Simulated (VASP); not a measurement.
# TaRu (Pm-3m) in VASP: single point with r2SCAN

Aim: the single point of TaRu with r2SCAN.

Everything below comes from runs of VASP 6.6.1. Logs are shortened: lines on timing, memory, paths and dates and some standing lists are left out, and cuts for length are marked.

## 1. The cell of the first run

It takes space group Pm-3m (No. 221, cubic). The conventional cell has a = 3.090 Å, b = 3.090 Å, c = 3.090 Å, α = 90.00°, β = 90.00°, γ = 90.00°. Ta (site symmetry m-3m) has 8 Ru at 2.68 Å and 6 Ta at 3.09 Å within 3.5 Å. Within 3.5 Å of Ru (site symmetry m-3m) lie 8 Ta at 2.68 Å and 6 Ru at 3.09 Å.

## 2. Single point, r2SCAN (14.76 Å³/atom)

POSCAR

```
TaRu
1.0
    3.0904600053      0.0000000000      0.0000000000
    0.0000000000      3.0904600053      0.0000000000
    0.0000000000      0.0000000000      3.0904600053
Ta Ru
1 1
Direct
    0.5000000000      0.5000000000      0.5000000000
    0.0000000000      0.0000000000      0.0000000000
```

INCAR.step1

```
ALGO = Normal ; EDIFF = 1E-5
ENCUT = 620 ; GGA = PE
GGA_COMPAT = F ; ISMEAR = 0
LASPH = T ; LCHARG = F
LREAL = F ; LWAVE = T
NBANDS = 22 ; NELM = 120
PREC = Accurate ; SIGMA = 0.1
```

INCAR.step2

```
ALGO = Normal ; EDIFF = 1E-6
ENCUT = 620 ; GGA_COMPAT = F
ISIF = 2 ; ISMEAR = 0
ISTART = 1 ; LASPH = T
LCHARG = F ; LMIXTAU = T
LREAL = F ; LWAVE = F
METAGGA = R2SCAN ; NBANDS = 22
NELM = 120 ; PREC = Accurate
SIGMA = 0.1
```

KPOINTS

```
k-points
0
Gamma
  14 14 14
```

Potentials or basis: VASP PAW PBE potentials, release 64 (Ta_sv_GW, Ru_sv).

On the command line:

```
cat potpaw_PBE.64/Ta_sv_GW/POTCAR potpaw_PBE.64/Ru_sv/POTCAR > POTCAR
cp INCAR.step1 INCAR
mpirun -np 1 vasp_std > vasp.out
cp INCAR.step2 INCAR
mpirun -np 1 vasp_std > vasp.out
```

OUTCAR:

```text
EDIFF = 1E-6
   ENCUT = 620
   ISIF = 2
   ISMEAR = 0
   ISTART = 1
   LASPH = T
   LREAL = F
   METAGGA = R2SCAN
   NELM = 120
   PREC = Accurate

 ion  position               nearest neighbor table
   1  0.500  0.500  0.500-   2 2.68   2 2.68   2 2.68   2 2.68   2 2.68   2 2.68   2 2.68   2 2.68

   2  0.000  0.000  0.000-   1 2.68   1 2.68   1 2.68   1 2.68   1 2.68   1 2.68   1 2.68   1 2.68

  LATTYP: Found a simple cubic cell.
 ALAT       =     3.0904600053

  Lattice vectors:

 A1 = (   3.0904600053,   0.0000000000,   0.0000000000)
 A2 = (   0.0000000000,   3.0904600053,   0.0000000000)
 A3 = (   0.0000000000,   0.0000000000,   3.0904600053)

Analysis of symmetry for initial positions (statically):
=====================================================================
 Subroutine PRICEL returns:
 Original cell was already a primitive cell.

 Routine SETGRP: Setting up the symmetry group for a
 simple cubic supercell.

 Subroutine GETGRP returns: Found 48 space group operations
 (whereof 48 operations were pure point group operations)
 out of a pool of 48 trial point group operations.

The static configuration has the point symmetry O_h .

Analysis of symmetry for dynamics (positions and initial velocities):
=====================================================================
 Subroutine PRICEL returns:
 Original cell was already a primitive cell.

 Routine SETGRP: Setting up the symmetry group for a
 simple cubic supercell.

 Subroutine GETGRP returns: Found 48 space group operations
 (whereof 48 operations were pure point group operations)
 out of a pool of 48 trial point group operations.

The dynamic configuration has the point symmetry O_h .

 Subroutine INISYM returns: Found 48 space group operations
 (whereof 48 operations are pure point group operations),
 and found     1 'primitive' translations

----------------------------------------------------------------------------------------

                                     Primitive cell

  volume of cell :      29.5168

  direct lattice vectors                    reciprocal lattice vectors
     3.090460005  0.000000000  0.000000000     0.323576425  0.000000000  0.000000000
     0.000000000  3.090460005  0.000000000     0.000000000  0.323576425  0.000000000
     0.000000000  0.000000000  3.090460005     0.000000000  0.000000000  0.323576425

  length of vectors
     3.090460005  3.090460005  3.090460005     0.323576425  0.323576425  0.323576425

  position of ions in fractional coordinates (direct lattice)
     0.500000000  0.500000000  0.500000000
     0.000000000  0.000000000  0.000000000

  ion indices of the primitive-cell ions
   primitive index   ion index
                 1           1
                 2           2

----------------------------------------------------------------------------------------

 KPOINTS: k-points

Automatic generation of k-mesh.
 Grid dimensions read from file:
 generate k-points for:   14   14   14

 Generating k-lattice:

  Cartesian coordinates                     Fractional coordinates (reciprocal lattice)
     0.023112602  0.000000000  0.000000000     0.071428571  0.000000000  0.000000000
     0.000000000  0.023112602  0.000000000     0.000000000  0.071428571  0.000000000
     0.000000000  0.000000000  0.023112602     0.000000000  0.000000000  0.071428571

  Length of vectors
     0.023112602  0.023112602  0.023112602

  Shift w.r.t. Gamma in fractional coordinates (k-lattice)
     0.000000000  0.000000000  0.000000000

 Subroutine IBZKPT returns following result:
 ===========================================

 Found    120 irreducible k-points:

 Following reciprocal coordinates:
            Coordinates               Weight
  0.000000  0.000000  0.000000      1.000000
  0.071429  0.000000  0.000000      6.000000
  0.142857  0.000000  0.000000      6.000000
  0.214286  0.000000  0.000000      6.000000
  0.285714  0.000000  0.000000      6.000000
  0.357143  0.000000  0.000000      6.000000
[... 16 lines left out ...]
  0.285714  0.214286  0.000000     24.000000
  0.357143  0.214286  0.000000     24.000000
 [... further k-points ...]
   k-points           NKPTS =    120   k-points in BZ     NKDIM =    120   number of bands    NBANDS=     22
   number of dos      NEDOS =    301   number of ions     NIONS =      2
   total plane-waves  NPLWV =  21952
   dimension x,y,z NGX =    28 NGY =   28 NGZ =   28
   dimension x,y,z NGXF=    56 NGYF=   56 NGZF=   56
   ions per type =               1   1
   NGX,Y,Z   is equivalent  to a cutoff of  15.06, 15.06, 15.06 a.u.
   NGXF,Y,Z  is equivalent  to a cutoff of  30.12, 30.12, 30.12 a.u.
 SYSTEM =  unknown system
   PREC   = accura    normal or accurate (medium, high low for compatibility)
   ISTART =      1    job   : 0-new  1-cont  2-samecut
   ICHARG =      0    charge: 1-file 2-atom 10-const
   ISPIN  =      1    spin polarized calculation?
   LNONCOLLINEAR =      F non collinear calculations
   LSORBIT =      F    spin-orbit coupling
   LASPH  =      T    aspherical Exc in radial PAW
   ENCUT  =  620.0 eV  45.57 Ry    6.75 a.u.   6.27  6.27  6.27*2*pi/ulx,y,z
   NELM   =    120;   NELMIN=  2; NELMDL=  0     # of ELM steps
   EDIFF  = 0.1E-05   stopping-criterion for ELM
   LREAL  =      F    real-space projection
   EDIFFG = 0.1E-04   stopping-criterion for IOM
   NSW    =      0    number of steps for IOM
   IBRION =     -1    ionic relax: 0-MD 1-quasi-New 2-CG
   NFREE  =      0    steps in history (QN), initial steepest desc. (CG)
   ISIF   =      2    stress and relaxation
   ISYM   =      2    0-nonsym 1-usesym 2-fastsym
   POTIM  = 0.5000    time-step for ionic-motion
   TEBEG  =    0.0;   TEEND  =   0.0 temperature during run
   PSTRESS=    0.0 pullay stress
   NELECT =      29.0000    total number of electrons
   NUPDOWN=      -1.0000    fix difference up-down
   EMIN   =  10.00;   EMAX   =-10.00  energy-range for DOS
   EFERMI =   0.00;   METHOD = LEGACY
   ISMEAR =     0;   SIGMA  =   0.10  broadening in eV -4-tet -1-fermi 0-gaus
   EFERMI_NEDOS =   21; number of points for ismear=-14 and -15
   IALGO  =     38    algorithm
   IMIX   =      4    mixing-type and parameters
     AMIX     =   0.40;   BMIX     =  1.00
     AMIX_MAG =   1.60;   BMIX_MAG =  1.00
  volume/ion in A,a.u.               =      14.76        99.59
  Fermi-wavevector in a.u.,A,eV,Ry     =   1.627488  3.075506 36.037970  2.648716
  Thomas-Fermi vector in A             =   2.720275
   LORBIT       =      0    0 simple, 1 ext, 2 COOP (PROOUT), +10 PAW based schemes
   METAGGA = R2SCAN    functional components
   LHFCALC =     F    Hartree Fock is set to
   AEXX    =    0.0000 exact exchange contribution
   IVDW    =     0    specifies the selected vdW correction
   LEPSILON=     F    determine dielectric tensor
   LRPA    =     F    only Hartree local field effects (RPA)
 non-spin polarized calculation
 Gauss-broadening in eV      SIGMA  =   0.10
  energy-cutoff  :      620.00
  volume of cell :       29.52
 maximum number of plane-waves:      1064
 NGX is ok and might be reduce to    28
   NGX = 13   NGY = 13   NGZ = 13

 number of electron      29.0000000 magnetization

 Free energy of the ion-electron system (eV)
  ---------------------------------------------------
  ext. energy  EPLUGINS =         0.00000000
  ---------------------------------------------------
  free energy    TOTEN  =       -77.09565187 eV

  energy without entropy =      -77.08024705  energy(sigma->0) =      -77.08794946

 E-fermi :  14.6663     XC(G=0): -15.1999

 val. band max:       14.6638927690   @ k =   0.5000   0.3571   0.0714
 cond. band min:      14.6668943508   @ k =   0.5000   0.0714   0.0714
 fundamental gap:      0.0030015818
 Fermi energy:        14.6662999745

 k-point     1 :       0.0000    0.0000    0.0000
  band No.  band energies     occupation
      1     -60.9917      2.00000
      2     -56.0086      2.00000
      3     -30.2083      2.00000
      4     -30.2083      2.00000
      5     -30.2083      2.00000
      6     -21.5709      2.00000
[... 14 lines left out ...]
     21      23.5093      0.00000
     22      23.5093      0.00000

 k-point     2 :       0.0714    0.0000    0.0000
  band No.  band energies     occupation
      1     -60.9909      2.00000
      2     -56.0080      2.00000
      3     -30.2153      2.00000
      4     -30.2068      2.00000
      5     -30.2068      2.00000
      6     -21.5953      2.00000
[... 14 lines left out ...]
     21      24.1102      0.00000
     22      24.1102      0.00000

 k-point     3 :       0.1429    0.0000    0.0000
  band No.  band energies     occupation
      1     -60.9886      2.00000
      2     -56.0063      2.00000
      3     -30.2347      2.00000
      4     -30.2026      2.00000
      5     -30.2026      2.00000
      6     -21.6632      2.00000
[... 14 lines left out ...]
     21      25.4659      0.00000
     22      25.4659      0.00000

 k-point     4 :       0.2143    0.0000    0.0000
  band No.  band energies     occupation
      1     -60.9853      2.00000
      2     -56.0038      2.00000
      3     -30.2627      2.00000
      4     -30.1966      2.00000
      5     -30.1966      2.00000
      6     -21.7601      2.00000
[... 14 lines left out ...]
     21      27.1221      0.00000
     22      27.1221      0.00000

 k-point     5 :       0.2857    0.0000    0.0000
  band No.  band energies     occupation
      1     -60.9816      2.00000
      2     -56.0011      2.00000
      3     -30.2936      2.00000
      4     -30.1899      2.00000
      5     -30.1899      2.00000
      6     -21.8659      2.00000
[... 14 lines left out ...]
     21      28.8989      0.00000
     22      28.8989      0.00000

 k-point     6 :       0.3571    0.0000    0.0000
  band No.  band energies     occupation
      1     -60.9783      2.00000
      2     -55.9986      2.00000
      3     -30.3212      2.00000
      4     -30.1839      2.00000
      5     -30.1839      2.00000
      6     -21.9599      2.00000
[... 14 lines left out ...]
     21      30.6871      0.00000
     22      30.6871      0.00000

 k-point     7 :       0.4286    0.0000    0.0000
  band No.  band energies     occupation
      1     -60.9760      2.00000
      2     -55.9968      2.00000
      3     -30.3402      2.00000
      4     -30.1796      2.00000
      5     -30.1796      2.00000
      6     -22.0242      2.00000
[... 324 lines left out ...]
      6     -21.9998      2.00000
[... 14 lines left out ...]
     21      28.5791      0.00000
     22      29.9674      0.00000

 k-point    21 :       0.5000    0.1429    0.0000
  band No.  band energies     occupation
      1     -60.9729      2.00000
      2     -55.9921      2.00000
      3     -30.3520      2.00000
      4     -30.2157      2.00000
      5     -30.1747      2.00000
      6     -22.0209      2.00000
[... 14 lines left out ...]
     21      28.7150      0.00000
     22      29.5512      0.00000

 k-point    22 :       0.2143    0.2143    0.0000
  band No.  band energies     occupation
      1     -60.9795      2.00000
      2     -55.9976      2.00000
      3     -30.2727      2.00000
      4     -30.2467      2.00000
      5     -30.1867      2.00000
      6     -21.7733      2.00000
[... 14 lines left out ...]
     21      25.2458      0.00000
     22      28.4383      0.00000

 k-point    23 :       0.2857    0.2143    0.0000
  band No.  band energies     occupation
      1     -60.9763      2.00000
      2     -55.9940      2.00000
      3     -30.2995      2.00000
      4     -30.2540      2.00000
      5     -30.1810      2.00000
      6     -21.8432      2.00000
[... 14 lines left out ...]
     21      25.9395      0.00000
     22      29.5160      0.00000

 k-point    24 :       0.3571    0.2143    0.0000
  band No.  band energies     occupation
      1     -60.9733      2.00000
      2     -55.9908      2.00000
      3     -30.3290      2.00000
      4     -30.2552      2.00000
      5     -30.1759      2.00000
      6     -21.9201      2.00000
[... 14 lines left out ...]
     21      26.7918      0.00000
     22      29.9783      0.00000

 [... further k-points ...]
[... 5 lines left out ...]
  --------------------------------------------------------------------------------------
  -------------------------------------------------------------------------------------
  Total        3.4009982      3.4009982      3.4009982      0.0000000      0.0000000     -0.0000000
  in kB      184.6067607    184.6067607    184.6067607      0.0000000      0.0000000     -0.0000000
  external PRESSURE =     184.6067607 kB  Pullay stress =       0.0000000 kB

 VOLUME and BASIS-vectors are now :
 -----------------------------------------------------------------------------
  energy-cutoff  :      620.00
  volume of cell :       29.52
      direct lattice vectors                 reciprocal lattice vectors
     3.090460005  0.000000000  0.000000000     0.323576425  0.000000000  0.000000000
     0.000000000  3.090460005  0.000000000     0.000000000  0.323576425  0.000000000
     0.000000000  0.000000000  3.090460005     0.000000000  0.000000000  0.323576425

 POSITION                                       TOTAL-FORCE (eV/Angst)
 -----------------------------------------------------------------------------------
      1.54523      1.54523      1.54523         0.000000      0.000000      0.000000
      0.00000      0.00000      0.00000         0.000000      0.000000      0.000000
 -----------------------------------------------------------------------------------
    total drift:                               -0.000000      0.000000      0.000000

  FREE ENERGIE OF THE ION-ELECTRON SYSTEM (eV)
  ---------------------------------------------------
  free  energy   TOTEN  =       -77.0956518677 eV

  energy  without entropy=      -77.0802470481  energy(sigma->0) =      -77.08794946
```

It took 5.3 min on 1 thread of Intel Xeon Platinum 8259CL at 2.50GHz (Skylake/Cascade Lake), shared host; peak memory 0.26 GiB.

Results:

```yaml
Free_energy: -77.0957 eV
Pressure: 18.5 GPa
Band_gap_on_the_k_mesh: zero (an odd number of electrons rules out a gap without spin polarisation)
```

Caveat: the cell stands under pressure; the PAW data sets were made with another functional, which shifts forces and pressure a little; spin-orbit coupling is left out, which moves the levels of the heavy elements.
